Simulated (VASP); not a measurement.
# K2TiF6 (P-3m1) in VASP: a series of runs

K2TiF6 is run at these levels: r2SCAN; tasks: relaxation of the atoms.

Program: VASP 6.6.1. These are calculated values, not measurements. Logs are shortened: lines on timing, memory, paths and dates and some standing lists are left out, and cuts for length are marked.

## (1) The cell of the first run

It takes space group P-3m1 (No. 164, trigonal). Conventional cell: a = 5.664 Å, b = 5.664 Å, c = 4.571 Å, α = 90.00°, β = 90.00°, γ = 120.00°. Within 3.6 Å of K (site symmetry 3m) lie 12 F at 2.77 to 2.96 Å and 3 Ti at 3.55 Å. Within 2.5 Å of Ti (site symmetry -3m) lie 6 F at 1.86 Å. F (site symmetry m) has 1 Ti at 1.86 Å and 8 F at 2.59 to 2.99 Å and 4 K at 2.77 to 2.96 Å within 3.0 Å.

## (2) Relaxation of the atoms, r2SCAN

File POSCAR:

```
K2TiF6
1.0
    5.6643310700      0.0000000000      0.0000000000
   -2.8321655400      4.9054546100      0.0000000000
    0.0000000000      0.0000000000      4.5712918600
K Ti F
2 1 6
Direct
    0.3333333300      0.6666666700      0.7002772500
    0.6666666700      0.3333333300      0.2997227500
    0.0000000000      0.0000000000      0.0000000000
    0.1576341200      0.8423658800      0.2266114000
    0.1576341200      0.3152682400      0.2266114000
    0.6847317600      0.8423658800      0.2266114000
    0.8423658800      0.1576341200      0.7733886000
    0.3152682400      0.1576341200      0.7733886000
    0.8423658800      0.6847317600      0.7733886000
```

File INCAR.step1:

```
SYSTEM = K2TiF6
  PREC = Accurate
  ENCUT = 520
  ISMEAR = -1
  SIGMA = 0.02
  LREAL = .False.
  LASPH = .True.
  NELM = 100
  GGA = PE
  ALGO = Normal
  EDIFF = 1E-4
  LWAVE = .True.
  LCHARG = .False.
  KPAR = 4
```

File INCAR.step2:

```
SYSTEM = K2TiF6
  PREC = Accurate
  ENCUT = 520
  EDIFF = 1E-6
  ISMEAR = -1
  SIGMA = 0.02
  LREAL = .False.
  LASPH = .True.
  NELM = 100
  ALGO = Normal
  ISIF = 2
  LWAVE = .False.
  LCHARG = .False.
  METAGGA = R2SCAN
  LMIXTAU = .True.
  IBRION = 2
  NSW = 50
  EDIFFG = -0.01
  ISTART = 1
  KPAR = 4
```

File KPOINTS:

```
regular mesh
0
Gamma
  6 6 6
  0 0 0
```

Potentials or basis: VASP PAW PBE potentials, release 64 (K_sv, Ti_sv, F).

Started as:

```
$ cat potpaw_PBE.64/K_sv/POTCAR potpaw_PBE.64/Ti_sv/POTCAR potpaw_PBE.64/F/POTCAR > POTCAR
$ cp INCAR.step1 INCAR
$ mpirun -np 4 vasp_std > vasp.out
$ cp INCAR.step2 INCAR
$ mpirun -np 4 vasp_std > vasp.out
```

OUTCAR:

```text
SYSTEM = K2TiF6
   PREC = Accurate
   ENCUT = 520
   EDIFF = 1E-6
   ISMEAR = -1
   LREAL = .False.
   LASPH = .True.
   NELM = 100
   ISIF = 2
   METAGGA = R2SCAN
   IBRION = 2
   NSW = 50
   EDIFFG = -0.01
   ISTART = 1

 ion  position               nearest neighbor table
   1  0.333  0.667  0.700-   4 2.77   6 2.77   5 2.77   9 2.85   8 2.85   7 2.85   7 2.85   9 2.85
                             8 2.85   2 3.75   2 3.75   2 3.75
   2  0.667  0.333  0.300-   7 2.77   8 2.77   9 2.77   5 2.85   6 2.85   4 2.85   4 2.85   5 2.85
                             6 2.85   1 3.75   1 3.75   1 3.75
   3  0.000  0.000  0.000-   6 1.86   8 1.86   7 1.86   4 1.86   5 1.86   9 1.86
   4  0.158  0.842  0.227-   3 1.86   1 2.77   2 2.85   2 2.85
   5  0.158  0.315  0.227-   3 1.86   1 2.77   2 2.85   2 2.85
   6  0.685  0.842  0.227-   3 1.86   1 2.77   2 2.85   2 2.85
   7  0.842  0.158  0.773-   3 1.86   2 2.77   1 2.85   1 2.85
   8  0.315  0.158  0.773-   3 1.86   2 2.77   1 2.85   1 2.85
   9  0.842  0.685  0.773-   3 1.86   2 2.77   1 2.85   1 2.85

  LATTYP: Found a hexagonal cell.
 ALAT       =     5.6643310700
 C/A-ratio  =     0.8070311928

  Lattice vectors:

 A1 = (   5.6643310700,   0.0000000000,   0.0000000000)
 A2 = (  -2.8321655400,   4.9054546100,   0.0000000000)
 A3 = (   0.0000000000,   0.0000000000,   4.5712918600)

Analysis of symmetry for initial positions (statically):
=====================================================================
 Subroutine PRICEL returns:
 Original cell was already a primitive cell.

 Routine SETGRP: Setting up the symmetry group for a
 hexagonal supercell.

 Subroutine GETGRP returns: Found 12 space group operations
 (whereof 12 operations were pure point group operations)
 out of a pool of 24 trial point group operations.

The static configuration has the point symmetry D_3d.

Analysis of symmetry for dynamics (positions and initial velocities):
=====================================================================
 Subroutine PRICEL returns:
 Original cell was already a primitive cell.

 Routine SETGRP: Setting up the symmetry group for a
 hexagonal supercell.

 Subroutine GETGRP returns: Found 12 space group operations
 (whereof 12 operations were pure point group operations)
 out of a pool of 24 trial point group operations.

The dynamic configuration has the point symmetry D_3d.

 Subroutine INISYM returns: Found 12 space group operations
 (whereof 12 operations are pure point group operations),
 and found     1 'primitive' translations

----------------------------------------------------------------------------------------

                                     Primitive cell

  volume of cell :     127.0185

  direct lattice vectors                    reciprocal lattice vectors
     5.664331070  0.000000000  0.000000000     0.176543353  0.101927352  0.000000000
    -2.832165540  4.905454610  0.000000000     0.000000000  0.203854705  0.000000000
     0.000000000  0.000000000  4.571291860     0.000000000  0.000000000  0.218756542

  length of vectors
     5.664331070  5.664331079  4.571291860     0.203854705  0.203854705  0.218756542

  position of ions in fractional coordinates (direct lattice)
     0.333333330  0.666666670  0.700277250
     0.666666670  0.333333330  0.299722750
     0.000000000  0.000000000  0.000000000
     0.157634120  0.842365880  0.226611400
     0.157634120  0.315268240  0.226611400
     0.684731760  0.842365880  0.226611400
     0.842365880  0.157634120  0.773388600
     0.315268240  0.157634120  0.773388600
     0.842365880  0.684731760  0.773388600

  ion indices of the primitive-cell ions
   primitive index   ion index
                 1           1
                 2           2
                 3           3
                 4           4
                 5           5
                 6           6
                 7           7
                 8           8
                 9           9

----------------------------------------------------------------------------------------

 KPOINTS: regular mesh

[... 46 lines left out ...]
   POTIM  = 0.5000    time-step for ionic-motion
   TEBEG  =    0.0;   TEEND  =   0.0 temperature during run
   PSTRESS=    0.0 pullay stress
   NELECT =      72.0000    total number of electrons
   NUPDOWN=      -1.0000    fix difference up-down
   EMIN   =  10.00;   EMAX   =-10.00  energy-range for DOS
   EFERMI =   0.00;   METHOD = LEGACY
   ISMEAR =    -1;   SIGMA  =   0.02  broadening in eV -4-tet -1-fermi 0-gaus
   EFERMI_NEDOS =   21; number of points for ismear=-14 and -15
   IALGO  =     38    algorithm
   IMIX   =      4    mixing-type and parameters
     AMIX     =   0.40;   BMIX     =  1.00
     AMIX_MAG =   1.60;   BMIX_MAG =  1.00
  volume/ion in A,a.u.               =      14.11        95.24
  Fermi-wavevector in a.u.,A,eV,Ry     =   1.354867  2.560328 24.975739  1.835665
  Thomas-Fermi vector in A             =   2.482003
   LORBIT       =      0    0 simple, 1 ext, 2 COOP (PROOUT), +10 PAW based schemes
   METAGGA = R2SCAN    functional components
   LHFCALC =     F    Hartree Fock is set to
   AEXX    =    0.0000 exact exchange contribution
   IVDW    =     0    specifies the selected vdW correction
   LEPSILON=     F    determine dielectric tensor
   LRPA    =     F    only Hartree local field effects (RPA)
 conjugate gradient relaxation of ions
 non-spin polarized calculation
  energy-cutoff  :      520.00
  volume of cell :      127.02
 maximum number of plane-waves:      3455
   NGX = 21   NGY = 21   NGZ = 17

--------------------------------------- Ionic step        1  -------------------------------------------

 number of electron      71.9999963 magnetization

 Free energy of the ion-electron system (eV)
  ---------------------------------------------------
  ext. energy  EPLUGINS =         0.00000000
  ---------------------------------------------------
  free energy    TOTEN  =       -75.24866825 eV

  energy without entropy =      -75.24866825  energy(sigma->0) =      -75.24866825

------------------------ aborting loop because EDIFF is reached ----------------------------------------

  FORCE on cell =-STRESS in cart. coord.  units (eV):
  Direction    XX          YY          ZZ          XY          YZ          ZX
  --------------------------------------------------------------------------------------
  -------------------------------------------------------------------------------------
  Total        1.7998512      1.7998512      1.6091284     -0.0000000      0.0000000     -0.0000000
  in kB       22.7028482     22.7028483     20.2971213     -0.0000000      0.0000000     -0.0000000
  external PRESSURE =      21.9009393 kB  Pullay stress =       0.0000000 kB
[... 71 lines left out ...]
  energy  without entropy=      -75.2663864192  energy(sigma->0) =      -75.26638642

--------------------------------------- Ionic step        3  -------------------------------------------

 number of electron      71.9999925 magnetization

 Free energy of the ion-electron system (eV)
  ---------------------------------------------------
  ext. energy  EPLUGINS =         0.00000000
  ---------------------------------------------------
  free energy    TOTEN  =       -75.26792260 eV

  energy without entropy =      -75.26792260  energy(sigma->0) =      -75.26792260

 E-fermi :  -2.0696     XC(G=0):  -9.9531

 val. band max:       -2.6735446221   @ k =   0.1667   0.0000   0.3333
 cond. band min:       2.7607052394   @ k =   0.0000   0.0000   0.0000
 fundamental gap:      5.4342498615
 Fermi energy:        -2.0695506080

 k-point     1 :       0.0000    0.0000    0.0000
  band No.  band energies     occupation
      1     -60.0237      2.00000
      2     -35.3300      2.00000
      3     -35.3300      2.00000
      4     -35.2898      2.00000
      5     -28.9825      2.00000
      6     -28.9191      2.00000
[... 1093 lines left out ...]
     42       8.3936      0.00000
     43       9.4253      0.00000

 [... further k-points ...]

------------------------ aborting loop because EDIFF is reached ----------------------------------------

  FORCE on cell =-STRESS in cart. coord.  units (eV):
  Direction    XX          YY          ZZ          XY          YZ          ZX
  --------------------------------------------------------------------------------------
  -------------------------------------------------------------------------------------
  Total        0.5241133      0.5241133      0.3593744     -0.0000000      0.0000000      0.0000000
  in kB        6.6110266      6.6110266      4.5330543     -0.0000000      0.0000000      0.0000000
  external PRESSURE =       5.9183692 kB  Pullay stress =       0.0000000 kB
[... 24 lines left out ...]
  FREE ENERGIE OF THE ION-ELECTRON SYSTEM (eV)
  ---------------------------------------------------
  free  energy   TOTEN  =       -75.2679225981 eV

  energy  without entropy=      -75.2679225981  energy(sigma->0) =      -75.26792260

 reached required accuracy - stopping structural energy minimisation
```

Wall time 6.5 min (4 MPI ranks of Intel Xeon Platinum 8488C (Sapphire Rapids), shared host); peak memory 0.36 GiB.

What came out:

```yaml
Free_energy: -75.2679 eV
Energy_gained_by_relaxing: 2.1 meV/atom
Ionic_steps: 3
Pressure_after_relaxing: 0.6 GPa
Largest_force_after_relaxing: 0.007 eV/Å
Band_gap_on_the_k_mesh: 5.43 eV (least direct gap 5.44 eV)
```

Forces on the atoms (eV/Å):
```
K    0.000  0.000  0.007
K    0.000  0.000 -0.007
Ti   0.000  0.000  0.000
F    0.003 -0.002 -0.005
F    0.000  0.004 -0.005
F   -0.003 -0.002 -0.005
F   -0.003  0.002  0.005
F    0.003  0.002  0.005
F    0.000 -0.004  0.005
```

Step by step:
```tsv
step	energy change (eV)	largest force (eV/Å)	pressure (GPa)
1	0.0000	0.4159	2.19
2	-0.0177	0.1132	0.14
3	-0.0193	0.0071	0.59
```

Final structure:
```
CELL_PARAMETERS angstrom
5.66433 0.00000 0.00000
-2.83217 4.90545 0.00000
0.00000 0.00000 4.57129
ATOMIC_POSITIONS crystal
K 0.33333 0.66667 0.70025
K 0.66667 0.33333 0.29975
Ti 0.00000 0.00000 0.00000
F 0.15894 0.84106 0.22856
F 0.15894 0.31788 0.22856
F 0.68212 0.84106 0.22856
F 0.84106 0.15894 0.77144
F 0.31788 0.15894 0.77144
F 0.84106 0.68212 0.77144
```

Levels at points of the mesh, in eV from the valence-band top:
```
           k point  band 33  band 34  band 35  band 36  band 37  band 38  band 39  band 40
(0.00, 0.00, 0.00)    -0.17    -0.09    -0.09    -0.01     5.43     5.49     5.49     8.24
(0.50, 0.00, 0.00)    -0.34    -0.27    -0.16    -0.08     5.47     5.55     5.61     7.97
(0.00, 0.00, 0.50)    -0.37    -0.19    -0.05    -0.05     5.48     5.48     5.50     8.18
(0.50, 0.00, 0.50)    -0.42    -0.29    -0.25    -0.05     5.46     5.56     5.60     7.94
```

Caveat: the PAW data sets were made with another functional, which shifts forces and pressure a little. r2SCAN opens gaps a little over a GGA but as a rule still falls short of measured ones.

## (3) Relaxation of the atoms, r2SCAN

This run uses another cell than the first one, of 14.40 Å³/atom.

Changes to POSCAR since step 2:

```diff
@@ -2,5 +2,5 @@
 1.0
-    5.6643310700      0.0000000000      0.0000000000
-   -2.8321655400      4.9054546100      0.0000000000
-    0.0000000000      0.0000000000      4.5712918600
+    5.7026047400      0.0000000000      0.0000000000
+   -2.8513023700      4.9386005700      0.0000000000
+    0.0000000000      0.0000000000      4.6021799000
 K Ti F
```

File INCAR.step1:

```
ALGO = Normal ; EDIFF = 1E-4
ENCUT = 520 ; GGA = PE
ISMEAR = -1 ; KPAR = 4
LASPH = T ; LCHARG = F
LREAL = F ; LWAVE = T
NELM = 100 ; PREC = Accurate
SIGMA = 0.02
```

File INCAR.step2:

```
ALGO = Normal ; EDIFF = 1E-6
EDIFFG = -0.01 ; ENCUT = 520
IBRION = 2 ; ISIF = 2
ISMEAR = -1 ; ISTART = 1
KPAR = 4 ; LASPH = T
LCHARG = F ; LMIXTAU = T
LREAL = F ; LWAVE = F
METAGGA = R2SCAN ; NELM = 100
NSW = 50 ; PREC = Accurate
SIGMA = 0.02
```

File KPOINTS:

```
k-points
0
Gamma
  6 6 6
```

Potentials or basis: VASP PAW PBE potentials, release 64 (K_sv, Ti_sv, F).

Started as:

```
$ cat potpaw_PBE.64/K_sv/POTCAR potpaw_PBE.64/Ti_sv/POTCAR potpaw_PBE.64/F/POTCAR > POTCAR
$ cp INCAR.step1 INCAR
$ mpirun -np 4 vasp_std > vasp.out
$ cp INCAR.step2 INCAR
$ mpirun -np 4 vasp_std > vasp.out
```

It took 7.8 min on 4 MPI ranks of Intel Xeon Platinum 8488C (Sapphire Rapids), shared host; peak memory 0.37 GiB.

Results (log left out):

```
Free energy                  : -75.2772 eV
Energy gained by relaxing    : 0.2 meV/atom
Ionic steps                  : 3
Pressure after relaxing      : -0.2 GPa
Largest force after relaxing : 0.005 eV/Å
Band gap on the k mesh       : 5.43 eV (least direct gap 5.44 eV)
```

Forces on the atoms (eV/Å):
```
K    0.000  0.000 -0.005
K    0.000  0.000  0.005
Ti   0.000  0.000  0.000
F    0.001 -0.001 -0.002
F    0.000  0.001 -0.002
F   -0.001 -0.001 -0.002
F   -0.001  0.001  0.002
F    0.001  0.001  0.002
F    0.000 -0.001  0.002
```

Stress tensor (GPa, compression positive):
```
-0.13  0.00  0.00
 0.00 -0.13  0.00
 0.00  0.00 -0.23
```

The path:
```csv
step,energy change (eV),largest force (eV/Å),pressure (GPa)
1,0.0000,0.1275,0.30
2,-0.0018,0.0288,-0.27
3,-0.0019,0.0051,-0.16
```

Final structure:
```yaml
crystal:
  lattice:
    - [5.70260, 0.00000, 0.00000]
    - [-2.85130, 4.93860, 0.00000]
    - [0.00000, 0.00000, 4.60218]
  atoms:
    - { symbol: K, position: [0.33333, 0.66667, 0.70021] }
    - { symbol: K, position: [0.66667, 0.33333, 0.29979] }
    - { symbol: Ti, position: [0.00000, 0.00000, 0.00000] }
    - { symbol: F, position: [0.15805, 0.84195, 0.22723] }
    - { symbol: F, position: [0.15805, 0.31610, 0.22723] }
    - { symbol: F, position: [0.68390, 0.84195, 0.22723] }
    - { symbol: F, position: [0.84195, 0.15805, 0.77277] }
    - { symbol: F, position: [0.31610, 0.15805, 0.77277] }
    - { symbol: F, position: [0.84195, 0.68390, 0.77277] }
```

Levels at points of the mesh, in eV from the valence-band top:
| k point | band 33 | band 34 | band 35 | band 36 | band 37 | band 38 | band 39 | band 40 |
| --- | --- | --- | --- | --- | --- | --- | --- | --- |
| (0.00, 0.00, 0.00) | -0.17 | -0.09 | -0.09 | -0.01 | 5.43 | 5.48 | 5.48 | 8.21 |
| (0.50, 0.00, 0.00) | -0.31 | -0.25 | -0.16 | -0.07 | 5.46 | 5.53 | 5.60 | 7.94 |
| (0.00, 0.00, 0.50) | -0.37 | -0.18 | -0.04 | -0.04 | 5.47 | 5.47 | 5.49 | 8.15 |
| (0.50, 0.00, 0.50) | -0.42 | -0.27 | -0.25 | -0.04 | 5.45 | 5.54 | 5.59 | 7.91 |

Caveat: the PAW data sets were made with another functional, which shifts forces and pressure a little. r2SCAN opens gaps a little over a GGA but as a rule still falls short of measured ones.

## (4) Relaxation of the atoms, r2SCAN

This run uses another cell than the first one, of 14.69 Å³/atom.

Changes to POSCAR since step 3:

```diff
@@ -2,5 +2,5 @@
 1.0
-    5.7026047400      0.0000000000      0.0000000000
-   -2.8513023700      4.9386005700      0.0000000000
-    0.0000000000      0.0000000000      4.6021799000
+    5.7403714400      0.0000000000      0.0000000000
+   -2.8701857200      4.9713074900      0.0000000000
+    0.0000000000      0.0000000000      4.6326588000
 K Ti F
```

File INCAR.step1:

```
SYSTEM = K2TiF6
PREC = Accurate ; ENCUT = 520
ISMEAR = -1 ; SIGMA = 0.02
LREAL = .False. ; LASPH = .True.
NELM = 100 ; GGA = PE
ALGO = Normal ; EDIFF = 1E-4
LWAVE = .True. ; LCHARG = .False.
KPAR = 4
```

File INCAR.step2:

```
SYSTEM = K2TiF6
PREC = Accurate ; ENCUT = 520
EDIFF = 1E-7 ; ISMEAR = -1
SIGMA = 0.02 ; LREAL = .False.
LASPH = .True. ; NELM = 100
ALGO = Normal ; ISIF = 2
LWAVE = .False. ; LCHARG = .False.
METAGGA = R2SCAN ; LMIXTAU = .True.
IBRION = 2 ; NSW = 50
EDIFFG = -0.01 ; ISTART = 1
KPAR = 4
```

File KPOINTS:

```
Automatic mesh
0
Gamma
  6 6 6
  0 0 0
```

Started as:

```
$ cat potpaw_PBE.64/K_sv/POTCAR potpaw_PBE.64/Ti_sv/POTCAR potpaw_PBE.64/F/POTCAR > POTCAR
$ cp INCAR.step1 INCAR
$ mpirun -np 4 vasp_std > vasp.out
$ cp INCAR.step2 INCAR
$ mpirun -np 4 vasp_std > vasp.out
```

Wall time 11 min (4 MPI ranks of Intel Xeon Platinum 8488C (Sapphire Rapids), shared host); peak memory 0.42 GiB.

It converged, with:

| Item | Value |
| --- | --- |
| Free energy | -75.2748 eV |
| Energy gained by relaxing | 0.3 meV/atom |
| Ionic steps | 6 |
| Pressure after relaxing | -0.8 GPa |
| Largest force after relaxing | 0.010 eV/Å |
| Band gap on the k mesh | 5.42 eV (least direct gap 5.43 eV) |

Forces in eV/Å, atoms in the order of the input:
```
K    0.000  0.000 -0.010
K    0.000  0.000  0.010
Ti   0.000  0.000  0.000
F   -0.001  0.001 -0.001
F    0.000 -0.001 -0.001
F    0.001  0.001 -0.001
F    0.001 -0.001  0.001
F   -0.001 -0.001  0.001
F    0.000  0.001  0.001
```

Step by step:
```
step  energy change (eV)  largest force (eV/Å)  pressure (GPa)
   1              0.0000                0.1381           -1.36
   2             -0.0023                0.0274           -0.72
   3             -0.0024                0.0133           -0.82
   4             -0.0024                0.0134           -0.83
   5             -0.0024                0.0127           -0.83
   6             -0.0024                0.0099           -0.83
```

Final structure:
```yaml
crystal:
  lattice:
    - [5.74037, 0.00000, 0.00000]
    - [-2.87019, 4.97131, 0.00000]
    - [0.00000, 0.00000, 4.63266]
  atoms:
    - { symbol: K, position: [0.33333, 0.66667, 0.69964] }
    - { symbol: K, position: [0.66667, 0.33333, 0.30036] }
    - { symbol: Ti, position: [0.00000, 0.00000, 0.00000] }
    - { symbol: F, position: [0.15716, 0.84284, 0.22599] }
    - { symbol: F, position: [0.15716, 0.31432, 0.22599] }
    - { symbol: F, position: [0.68568, 0.84284, 0.22599] }
    - { symbol: F, position: [0.84284, 0.15716, 0.77401] }
    - { symbol: F, position: [0.31432, 0.15716, 0.77401] }
    - { symbol: F, position: [0.84284, 0.68568, 0.77401] }
```

Levels at points of the mesh, in eV from the valence-band top:
| k point | band 32 | band 33 | band 34 | band 35 | band 36 | band 37 | band 38 | band 39 | band 40 | band 41 |
| --- | --- | --- | --- | --- | --- | --- | --- | --- | --- | --- |
| (0.00, 0.00, 0.00) | -0.35 | -0.18 | -0.08 | -0.08 | -0.01 | 5.42 | 5.48 | 5.48 | 8.18 | 8.18 |
| (0.50, 0.00, 0.00) | -0.44 | -0.29 | -0.24 | -0.17 | -0.07 | 5.45 | 5.52 | 5.59 | 7.91 | 8.19 |
| (0.00, 0.00, 0.50) | -0.36 | -0.36 | -0.17 | -0.04 | -0.04 | 5.47 | 5.47 | 5.48 | 8.12 | 8.12 |
| (0.50, 0.00, 0.50) | -0.42 | -0.41 | -0.26 | -0.25 | -0.04 | 5.44 | 5.53 | 5.57 | 7.88 | 8.13 |

Caveat: the PAW data sets were made with another functional, which shifts forces and pressure a little. A k mesh can miss the band edges.

## (5) The runs side by side

| cell | gap on the mesh (eV) | pressure (GPa) | largest force (eV/Å) |
| --- | --- | --- | --- |
| atoms relaxed from a = 5.664, b = 5.664, c = 4.571 Å, angles 90.0, 90.0, 120.0°, 9 atoms | 5.43 | 0.6 | 0.01 |
| atoms relaxed from a = 5.703, b = 5.703, c = 4.602 Å, angles 90.0, 90.0, 120.0°, 9 atoms | 5.43 | -0.2 | 0.01 |
| atoms relaxed from a = 5.740, b = 5.740, c = 4.633 Å, angles 90.0, 90.0, 120.0°, 9 atoms | 5.42 | -0.8 | 0.01 |

Alike in all rows: task relaxation of the atoms; level r2SCAN; potentials or basis VASP PAW PBE potentials, release 64 (K_sv, Ti_sv, F); no spin polarisation; k mesh 6 × 6 × 6; cutoff (eV) 520; smearing fermi-dirac 0.02 eV.

Caveats: the PAW data sets were made with another functional, which shifts forces and pressure a little.

Total energies depend on the potentials used, so only differences within one code and one set of settings carry meaning.
